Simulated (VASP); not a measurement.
# Native point defects of TlS

Wanted: a map of the native defects of TlS, all in one supercell and at one level. The start is a cell from a database of measured crystal structures.

Program: VASP 6.6.1. Level of theory: PBEsol; plane waves and PAW (Tl, S), in the first sound run; inputs show where later runs differ. Results are calculated unless marked as measured.

The database entry behind the starting cell is an old determination (1949), so it need not match the best structure at ambient conditions.

**1. The host crystal**

The structure is tetragonal, space group I4/mcm (No. 140). Conventional cell: a = 7.786 Å, b = 7.786 Å, c = 6.800 Å, α = 90.00°, β = 90.00°, γ = 90.00°. Nearest to Tl lie 8 S at 3.33 Å and 2 Tl at 3.40 Å. Nearest to Tl lie 4 S at 2.60 Å. S has 2 Tl at 2.60 Å nearest. Farther neighbours and most contacts between anions are not listed.

Coordinates:

```cif
data_structure
_symmetry_space_group_name_H-M 'P 1'
_symmetry_Int_Tables_number 1
_cell_length_a 6.4708
_cell_length_b 6.4708
_cell_length_c 6.4708
_cell_angle_alpha 106.027
_cell_angle_beta 106.027
_cell_angle_gamma 116.604
_cell_volume 206.11
loop_
_atom_site_label
_atom_site_type_symbol
_atom_site_fract_x
_atom_site_fract_y
_atom_site_fract_z
_atom_site_occupancy
Tl1 Tl 0.75000 0.75000 0.00000 1
Tl2 Tl 0.25000 0.25000 0.00000 1
Tl3 Tl 0.25000 0.75000 0.50000 1
Tl4 Tl 0.75000 0.25000 0.50000 1
S5 S 0.82100 0.67900 0.50000 1
S6 S 0.32100 0.82100 0.14200 1
S7 S 0.17900 0.32100 0.50000 1
S8 S 0.67900 0.17900 0.85800 1
```

**2. The host at zero pressure**

The later steps need the crystal at this functional's own lattice; a raised cutoff keeps the stress reliable while the cell changes.

Input file INCAR:

```
SYSTEM = TlS
PREC = Accurate
ENCUT = 350
EDIFF = 1E-06
NELM = 120
ISMEAR = 0
SIGMA = 0.05
LREAL = .FALSE.
ALGO = Normal
GGA = PS
NBANDS = 26
LORBIT = 11
LWAVE = .FALSE.
LCHARG = .FALSE.
KPAR = 8
IBRION = 2
NSW = 40
ISIF = 3
EDIFFG = -0.02
POTIM = 0.4
```

Input file POSCAR:

```
TlS
1.0
   -3.8930000000      3.8930000000      3.4000000000
    3.8930000000     -3.8930000000      3.4000000000
    3.8930000000      3.8930000000     -3.4000000000
Tl S
4 4
Direct
    0.7500000000      0.7500000000      0.0000000000
    0.2500000000      0.2500000000      0.0000000000
    0.2500000000      0.7500000000      0.5000000000
    0.7500000000      0.2500000000      0.5000000000
    0.8210000000      0.6790000000      0.5000000000
    0.3210000000      0.8210000000      0.1420000000
    0.1790000000      0.3210000000      0.5000000000
    0.6790000000      0.1790000000      0.8580000000
```

Input file KPOINTS:

```
Automatic mesh
0
Gamma
4 4 4
0 0 0
```

PAW data sets: Tl and S (PBE family, release 64).

Started as:

```bash
$ mpirun -np 8 vasp_std
```

Output:

```text
[banner, memory and clock lines left out]
running    8 mpi-ranks, on    1 nodes
 distrk:  each k-point on    1 cores,    8 groups
 distr:  one band on    1 cores,    1 groups

 POSCAR found type information on POSCAR TlS
 POSCAR found :  2 types and       8 ions
|                                                                             |
|           W    W    AA    RRRRR   N    N  II  N    N   GGGG   !!!           |
|           W    W   A  A   R    R  NN   N  II  NN   N  G    G  !!!           |
|           W    W  A    A  R    R  N N  N  II  N N  N  G       !!!           |
|           W WW W  AAAAAA  RRRRR   N  N N  II  N  N N  G  GGG   !            |
|           WW  WW  A    A  R   R   N   NN  II  N   NN  G    G                |
|           W    W  A    A  R    R  N    N  II  N    N   GGGG   !!!           |
|                                                                             |
|     For optimal performance we recommend to set                             |
|       NCORE = 2 up to number-of-cores-per-socket                            |
|     NCORE specifies how many cores store one orbital (NPAR=cpu/NCORE).      |
|     This setting can greatly improve the performance of VASP for DFT.       |
|     The default, NCORE=1 might be grossly inefficient on modern             |
|     multi-core architectures or massively parallel machines. Do your        |
|     Unfortunately you need to use the default for GW and RPA                |
|     calculations (for HF NCORE is supported but not extensively tested      |
|     yet).                                                                   |
|                                                                             |

|                                                                             |
|               ----> ADVICE to this user running VASP <----                  |
|                                                                             |
|     You enforced a specific xc type in the INCAR file but a different       |
|     [... a line on the potential file left out ...]
|     I HOPE YOU KNOW WHAT YOU ARE DOING!                                     |
|                                                                             |

 LDA part: xc-table for (Slater+PW92), standard interpolation
 POSCAR, INCAR and KPOINTS ok, starting setup
 FFT: planning ... GRIDC
 FFT: planning ... GRID_SOFT
 FFT: planning ... GRID
 WAVECAR not read
 entering main loop
       N       E                     dE             d eps       ncg     rms          rms(c)
DAV:   1     0.256650804595E+03    0.25665E+03   -0.89932E+03   676   0.799E+02
DAV:   2     0.482736427709E+01   -0.25182E+03   -0.24597E+03   922   0.185E+02
DAV:   3    -0.292453729720E+02   -0.34073E+02   -0.33625E+02   828   0.790E+01
DAV:   4    -0.307145535815E+02   -0.14692E+01   -0.14605E+01   932   0.191E+01
DAV:   5    -0.307686261070E+02   -0.54073E-01   -0.54013E-01  1018   0.325E+00    0.794E+00
DAV:   6    -0.295702305243E+02    0.11984E+01   -0.21899E+00   882   0.589E+00    0.547E+00
DAV:   7    -0.294789620052E+02    0.91269E-01   -0.72916E-01   886   0.307E+00    0.233E+00
DAV:   8    -0.294610212127E+02    0.17941E-01   -0.75104E-02   840   0.122E+00    0.382E-01
DAV:   9    -0.294585473288E+02    0.24739E-02   -0.93676E-03   828   0.492E-01    0.153E-01
DAV:  10    -0.294587545087E+02   -0.20718E-03   -0.14659E-03   848   0.178E-01    0.786E-02
DAV:  11    -0.294587391929E+02    0.15316E-04   -0.14179E-04   900   0.642E-02    0.376E-02
DAV:  12    -0.294587361732E+02    0.30197E-05   -0.22731E-05   972   0.222E-02    0.217E-02
DAV:  13    -0.294587337646E+02    0.24086E-05   -0.78652E-06   870   0.129E-02    0.617E-03
DAV:  14    -0.294587338321E+02   -0.67564E-07   -0.69186E-07   438   0.416E-03
   1 F= -.29458734E+02 E0= -.29458734E+02  d E =-.294587E+02
 curvature:   0.00 expect dE= 0.000E+00 dE for cont linesearch  0.000E+00
 trial: gam= 0.00000 g(F)=  0.239E-02 g(S)=  0.544E-02 ort = 0.000E+00 (trialstep = 0.100E+01)
 search vector abs. value=  0.783E-02
 bond charge predicted
       N       E                     dE             d eps       ncg     rms          rms(c)
DAV:   1    -0.294653094581E+02   -0.65757E-02   -0.25815E-01   686   0.227E+00    0.303E-01
DAV:   2    -0.294658133979E+02   -0.50394E-03   -0.17355E-02   982   0.671E-01    0.126E-01
DAV:   3    -0.294653191148E+02    0.49428E-03   -0.76897E-04   970   0.148E-01    0.860E-02
DAV:   4    -0.294651505709E+02    0.16854E-03   -0.48675E-04   940   0.995E-02    0.182E-02
DAV:   5    -0.294651536377E+02   -0.30668E-05   -0.70844E-05   802   0.419E-02    0.201E-02
DAV:   6    -0.294651539001E+02   -0.26246E-06   -0.46848E-06   770   0.102E-02
   2 F= -.29465154E+02 E0= -.29465154E+02  d E =-.642007E-02
[...]
3 F= -.29469827E+02 E0= -.29469827E+02  d E =-.110931E-01
[...]
4 F= -.29473700E+02 E0= -.29473700E+02  d E =-.387330E-02
[...]
5 F= -.29473897E+02 E0= -.29473897E+02  d E =-.406992E-02
[...]
6 F= -.29473899E+02 E0= -.29473899E+02  d E =-.407177E-02
[...]
7 F= -.29474357E+02 E0= -.29474357E+02  d E =-.458234E-03
 trial-energy change:   -0.000458  1 .order   -0.000461   -0.000527   -0.000395
 step:   4.4319(harm=  4.4319)  dis= 0.00728  next Energy=   -29.474951 (dE=-0.105E-02)
 bond charge predicted
       N       E                     dE             d eps       ncg     rms          rms(c)
DAV:   1    -0.294745307449E+02   -0.17398E-03   -0.26499E-01   676   0.215E+00    0.310E-01
DAV:   2    -0.294751460236E+02   -0.61528E-03   -0.20855E-02   944   0.707E-01    0.114E-01
DAV:   3    -0.294749728500E+02    0.17317E-03   -0.80787E-04   884   0.141E-01    0.957E-02
DAV:   4    -0.294749168590E+02    0.55991E-04   -0.18918E-04   984   0.625E-02    0.317E-02
DAV:   5    -0.294749158852E+02    0.97381E-06   -0.31677E-05   842   0.257E-02    0.155E-02
DAV:   6    -0.294749159076E+02   -0.22460E-07   -0.79893E-07   488   0.520E-03
   8 F= -.29474916E+02 E0= -.29474915E+02  d E =-.101716E-02
 curvature:  -2.87 expect dE=-0.120E-03 dE for cont linesearch -0.114E-05
 trial: gam= 0.10647 g(F)=  0.506E-05 g(S)=  0.366E-04 ort =-0.156E-04 (trialstep = 0.177E+01)
 search vector abs. value=  0.454E-04
 reached required accuracy - stopping structural energy minimisation
```

Wall time 53 s (8 MPI ranks of AMD EPYC 7R43, shared host); peak memory 2.2 GiB.

Lines that name or quote the potential files are left out of all logs, and their timing lines are given in words.

Parts of OUTCAR (step 2):

```text
ion  position               nearest neighbor table
   1  0.750  0.750  0.000-   6 3.33   8 3.33   7 3.33   7 3.33   5 3.33   5 3.33   8 3.33   6 3.33
                             2 3.40   2 3.40   4 3.89   3 3.89   4 3.89   3 3.89
   2  0.250  0.250  0.000-   6 3.33   8 3.33   5 3.33   5 3.33   7 3.33   7 3.33   8 3.33   6 3.33
                             1 3.40   1 3.40   3 3.89   4 3.89   4 3.89   3 3.89
   3  0.250  0.750  0.500-   6 2.60   8 2.60   7 2.60   5 2.60   4 3.40   4 3.40   1 3.89   2 3.89
                             1 3.89   2 3.89
   4  0.750  0.250  0.500-   8 2.60   6 2.60   7 2.60   5 2.60   3 3.40   3 3.40   1 3.89   1 3.89
                             2 3.89   2 3.89
   5  0.821  0.679  0.500-   3 2.60   4 2.60   2 3.33   2 3.33   1 3.33   1 3.33
   6  0.321  0.821  0.142-   3 2.60   4 2.60   2 3.33   1 3.33   1 3.33   2 3.33
   7  0.179  0.321  0.500-   3 2.60   4 2.60   1 3.33   1 3.33   2 3.33   2 3.33
   8  0.679  0.179  0.858-   4 2.60   3 2.60   2 3.33   1 3.33   1 3.33   2 3.33

  LATTYP: Found a body centered tetragonal cell.
 ALAT       =     7.7860000000
 C/A-ratio  =     0.8733624454

 Subroutine GETGRP returns: Found 16 space group operations
 (whereof  8 operations were pure point group operations)

The static configuration has the point symmetry C_4h.
 The point group associated with its full space group is D_4h.

 Found     13 irreducible k-points:

   k-points           NKPTS =     13   k-points in BZ     NKDIM =     13   number of bands    NBANDS=     26

   dimension x,y,z NGX =    40 NGY =   40 NGZ =   40
   dimension x,y,z NGXF=    80 NGYF=   80 NGZF=   80

   ENCUT  =  350.0 eV  25.72 Ry    5.07 a.u.   9.87  9.87  9.87*2*pi/ulx,y,z

   NELECT =      36.0000    total number of electrons

 k-points in reciprocal lattice and weights: Automatic mesh
   0.00000000  0.00000000  0.00000000       0.016
   0.25000000  0.00000000  0.00000000       0.125
   0.50000000  0.00000000  0.00000000       0.062
   0.25000000  0.25000000  0.00000000       0.125
   0.50000000  0.25000000  0.00000000       0.250
  -0.25000000  0.25000000  0.00000000       0.062
   0.50000000  0.50000000  0.00000000       0.031
   0.25000000  0.25000000  0.25000000       0.031
  -0.25000000  0.25000000  0.25000000       0.062
   0.50000000  0.50000000  0.25000000       0.062
  -0.25000000  0.50000000  0.25000000       0.125
  -0.25000000 -0.25000000  0.25000000       0.031
   0.50000000  0.50000000  0.50000000       0.016

 average (electrostatic) potential at core
       1 -40.6717       2 -40.6717       3 -41.2260       4 -41.2260       5 -87.5208
       6 -87.5208       7 -87.5208       8 -87.5208

 E-fermi :   4.0983

 k-point     1 :       0.0000    0.0000    0.0000
  band No.  band energies     occupation
    ...
     14       0.4549      2.00000
     15       2.2151      2.00000
     16       2.3163      2.00000
     17       2.3163      2.00000
     18       2.6692      2.00000
     19       4.6207      0.00000
     20       5.1088      0.00000
     21       7.1712      0.00000
     22       8.2468      0.00000
     23       8.2468      0.00000
    ...

 k-point     2 :       0.2500    0.0000    0.0000
  band No.  band energies     occupation
    ...
     14       1.7664      2.00000
     15       1.9734      2.00000
     16       2.2783      2.00000
     17       2.4423      2.00000
     18       2.7072      2.00000
     19       4.6222      0.00000
     20       4.8565      0.00000
     21       6.7548      0.00000
     22       7.4024      0.00000
     23       7.8098      0.00000
    ...

 k-point     3 :       0.5000    0.0000    0.0000
  band No.  band energies     occupation
    ...
     14       1.6945      2.00000
     15       2.1442      2.00000
     16       2.1442      2.00000
     17       2.6297      2.00000
     18       2.6297      2.00000
     19       4.7097      0.00000
     20       4.7097      0.00000
     21       6.9328      0.00000
     22       6.9328      0.00000
     23       7.2029      0.00000
    ...

  Total       -0.0020970     -0.0020970     -0.0871013      0.0000000      0.0000000      0.0000000
  in kB       -0.0165778     -0.0165778     -0.6885743      0.0000000      0.0000000      0.0000000
  external PRESSURE =      -0.2405766 kB  Pullay stress =       0.0000000 kB

  energy-cutoff  :      350.00
  volume of cell :      202.67
      direct lattice vectors                 reciprocal lattice vectors
    -3.841981820  3.841981820  3.432525690     0.000000000  0.130141168  0.145665334
     3.841981820 -3.841981820  3.432525690     0.130141168  0.000000000  0.145665334
     3.841981820  3.841981820 -3.432525690     0.130141168  0.130141168  0.000000000

 POSITION                                       TOTAL-FORCE (eV/Angst)
 -----------------------------------------------------------------------------------
      0.00000      0.00000      5.14879         0.000000     -0.000000     -0.000000
      0.00000      0.00000      1.71626         0.000000     -0.000000     -0.000000
      3.84198      0.00000      1.71626         0.000000     -0.000000     -0.000000
      0.00000      3.84198      1.71626         0.000000     -0.000000     -0.000000
      1.39507      2.44691      3.43253        -0.004049      0.004049     -0.000000
      2.44691     -1.39507      3.43253         0.004049      0.004049     -0.000000
      2.44691      1.39507     -0.00000         0.004049     -0.004049      0.000000
      1.39507      5.23705      0.00000        -0.004049     -0.004049     -0.000000
 -----------------------------------------------------------------------------------
    total drift:                               -0.000000     -0.000000      0.000000

  FREE ENERGIE OF THE ION-ELECTRON SYSTEM (eV)
  ---------------------------------------------------
  free  energy   TOTEN  =       -29.4749159076 eV

  energy  without entropy=      -29.4749147657  energy(sigma->0) =      -29.47491534

 reached required accuracy - stopping structural energy minimisation

 total charge
# of ion       s       p       d       tot
------------------------------------------
    1        1.739   0.324   0.075   2.137
    2        1.739   0.324   0.075   2.137
    3        1.370   0.920   0.265   2.555
    4        1.370   0.920   0.265   2.555
    5        1.361   2.262   0.000   3.623
    6        1.361   2.262   0.000   3.623
    7        1.361   2.262   0.000   3.623
    8        1.361   2.262   0.000   3.623
--------------------------------------------------
tot         11.662  11.535   0.680  23.877

[... 3 further parts left out ...]
```

CONTCAR:

```
TlS
   1.00000000000000
    -3.8419818198423634    3.8419818198423634    3.4325256900936409
     3.8419818198423634   -3.8419818198423634    3.4325256900936409
     3.8419818198423634    3.8419818198423634   -3.4325256900936409
  Tl              S
     4     4
Direct
     0.7500000000000000    0.7500000000000000    0.0000000000000000
     0.2500000000000000    0.2500000000000000    0.0000000000000000
     0.2500000000000000    0.7500000000000000    0.5000000000000000
     0.7500000000000000    0.2500000000000000    0.5000000000000000
     0.8184442349807431    0.6815557650192569    0.5000000000000000
     0.3184442349807430    0.8184442349807431    0.1368884699614934
     0.1815557650192569    0.3184442349807430    0.5000000000000000
     0.6815557650192569    0.1815557650192569    0.8631115300385068
```

The gap is read on the k-mesh alone, so it is an upper bound where the band edges lie off the mesh. The PAW data sets were made with PBE, which is usual practice but a small mismatch for other functionals. The data set Tl keeps the semicore shell frozen, which is cheaper and a little less accurate. The run keeps the 16 symmetry operations of its start, so it cannot find a distortion of lower symmetry.

The steps of the relaxation:

| step | energy less that of the first step (eV) | largest force (eV/Å) | pressure (GPa) | volume (Å³) |
| --- | --- | --- | --- | --- |
| 1 | 0.0000 | 0.1243 | -0.01 | 206.11 |
| 2 | -0.0064 | 0.0761 | -0.19 | 206.07 |
| 3 | -0.0111 | 0.0035 | -0.49 | 205.99 |
| 4 | -0.0150 | 0.0384 | -0.10 | 203.98 |
| 5 | -0.0152 | 0.0511 | 0.03 | 203.37 |
| 6 | -0.0152 | 0.0503 | 0.01 | 203.43 |
| 7 | -0.0156 | 0.0364 | 0.00 | 203.24 |
| 8 | -0.0162 | 0.0057 | -0.02 | 202.67 |

| conventional cell, symmetrised | before | after | change |
| --- | --- | --- | --- |
| a (Å) | 7.786 | 7.684 | -1.3 % |
| b (Å) | 7.786 | 7.684 | -1.3 % |
| c (Å) | 6.800 | 6.865 | +1.0 % |
| volume (Å³/atom) | 25.76 | 25.33 | -1.7 % |

The atoms that moved most (Å, as changes of fractional coordinates times the final cell):

| atom | dx | dy | dz | length |
| --- | --- | --- | --- | --- |
| S7 | -0.020 | 0.020 | 0.000 | 0.028 |
| S5 | 0.020 | -0.020 | 0.000 | 0.028 |
| S8 | 0.020 | 0.020 | 0.000 | 0.028 |
| S6 | -0.020 | -0.020 | 0.000 | 0.028 |

The relaxed structure:

```
Tl S
1.0
    -3.84198    3.84198    3.43253
     3.84198   -3.84198    3.43253
     3.84198    3.84198   -3.43253
Tl S
4 4
Direct
  0.75000 0.75000 0.00000
  0.25000 0.25000 0.00000
  0.25000 0.75000 0.50000
  0.75000 0.25000 0.50000
  0.81844 0.68156 0.50000
  0.31844 0.81844 0.13689
  0.18156 0.31844 0.50000
  0.68156 0.18156 0.86311
```

This step gave:

| Property | Result |
| --- | --- |
| electronic cycles | 57 |
| electrons | 36 |
| free energy (TOTEN) | -29.47 eV |
| Fermi energy | 4.098 eV |
| labelled metallic, from the levels on this mesh | no |
| gap on the k-mesh | 0.2645 eV |
| least direct gap on the k-mesh | 0.7032 eV |

The run ended after 8 ionic steps, 0.016 eV below its first step, once forces and stress met EDIFFG = -0.02.

(Part 1 of 6 ends here.)

[Lines on the potential files, build, host, timing and source positions are cut from VASP's logs without a mark.]

[Logs are printed without paths, hosts, clocks, repeated set-up lines and the standing remarks that a program may print on its own settings, such as how far it seeks lower states.]

[Hosts, paths, dates, database ids (printed as entryN), source tags and the programs' standing remarks are cut or masked in the printed files.]

[In band tables of VASP the shares of atoms and orbitals are scaled to a sum of 1 inside the atoms' spheres.]

[Runs that stopped without an error message from VASP are left out.]
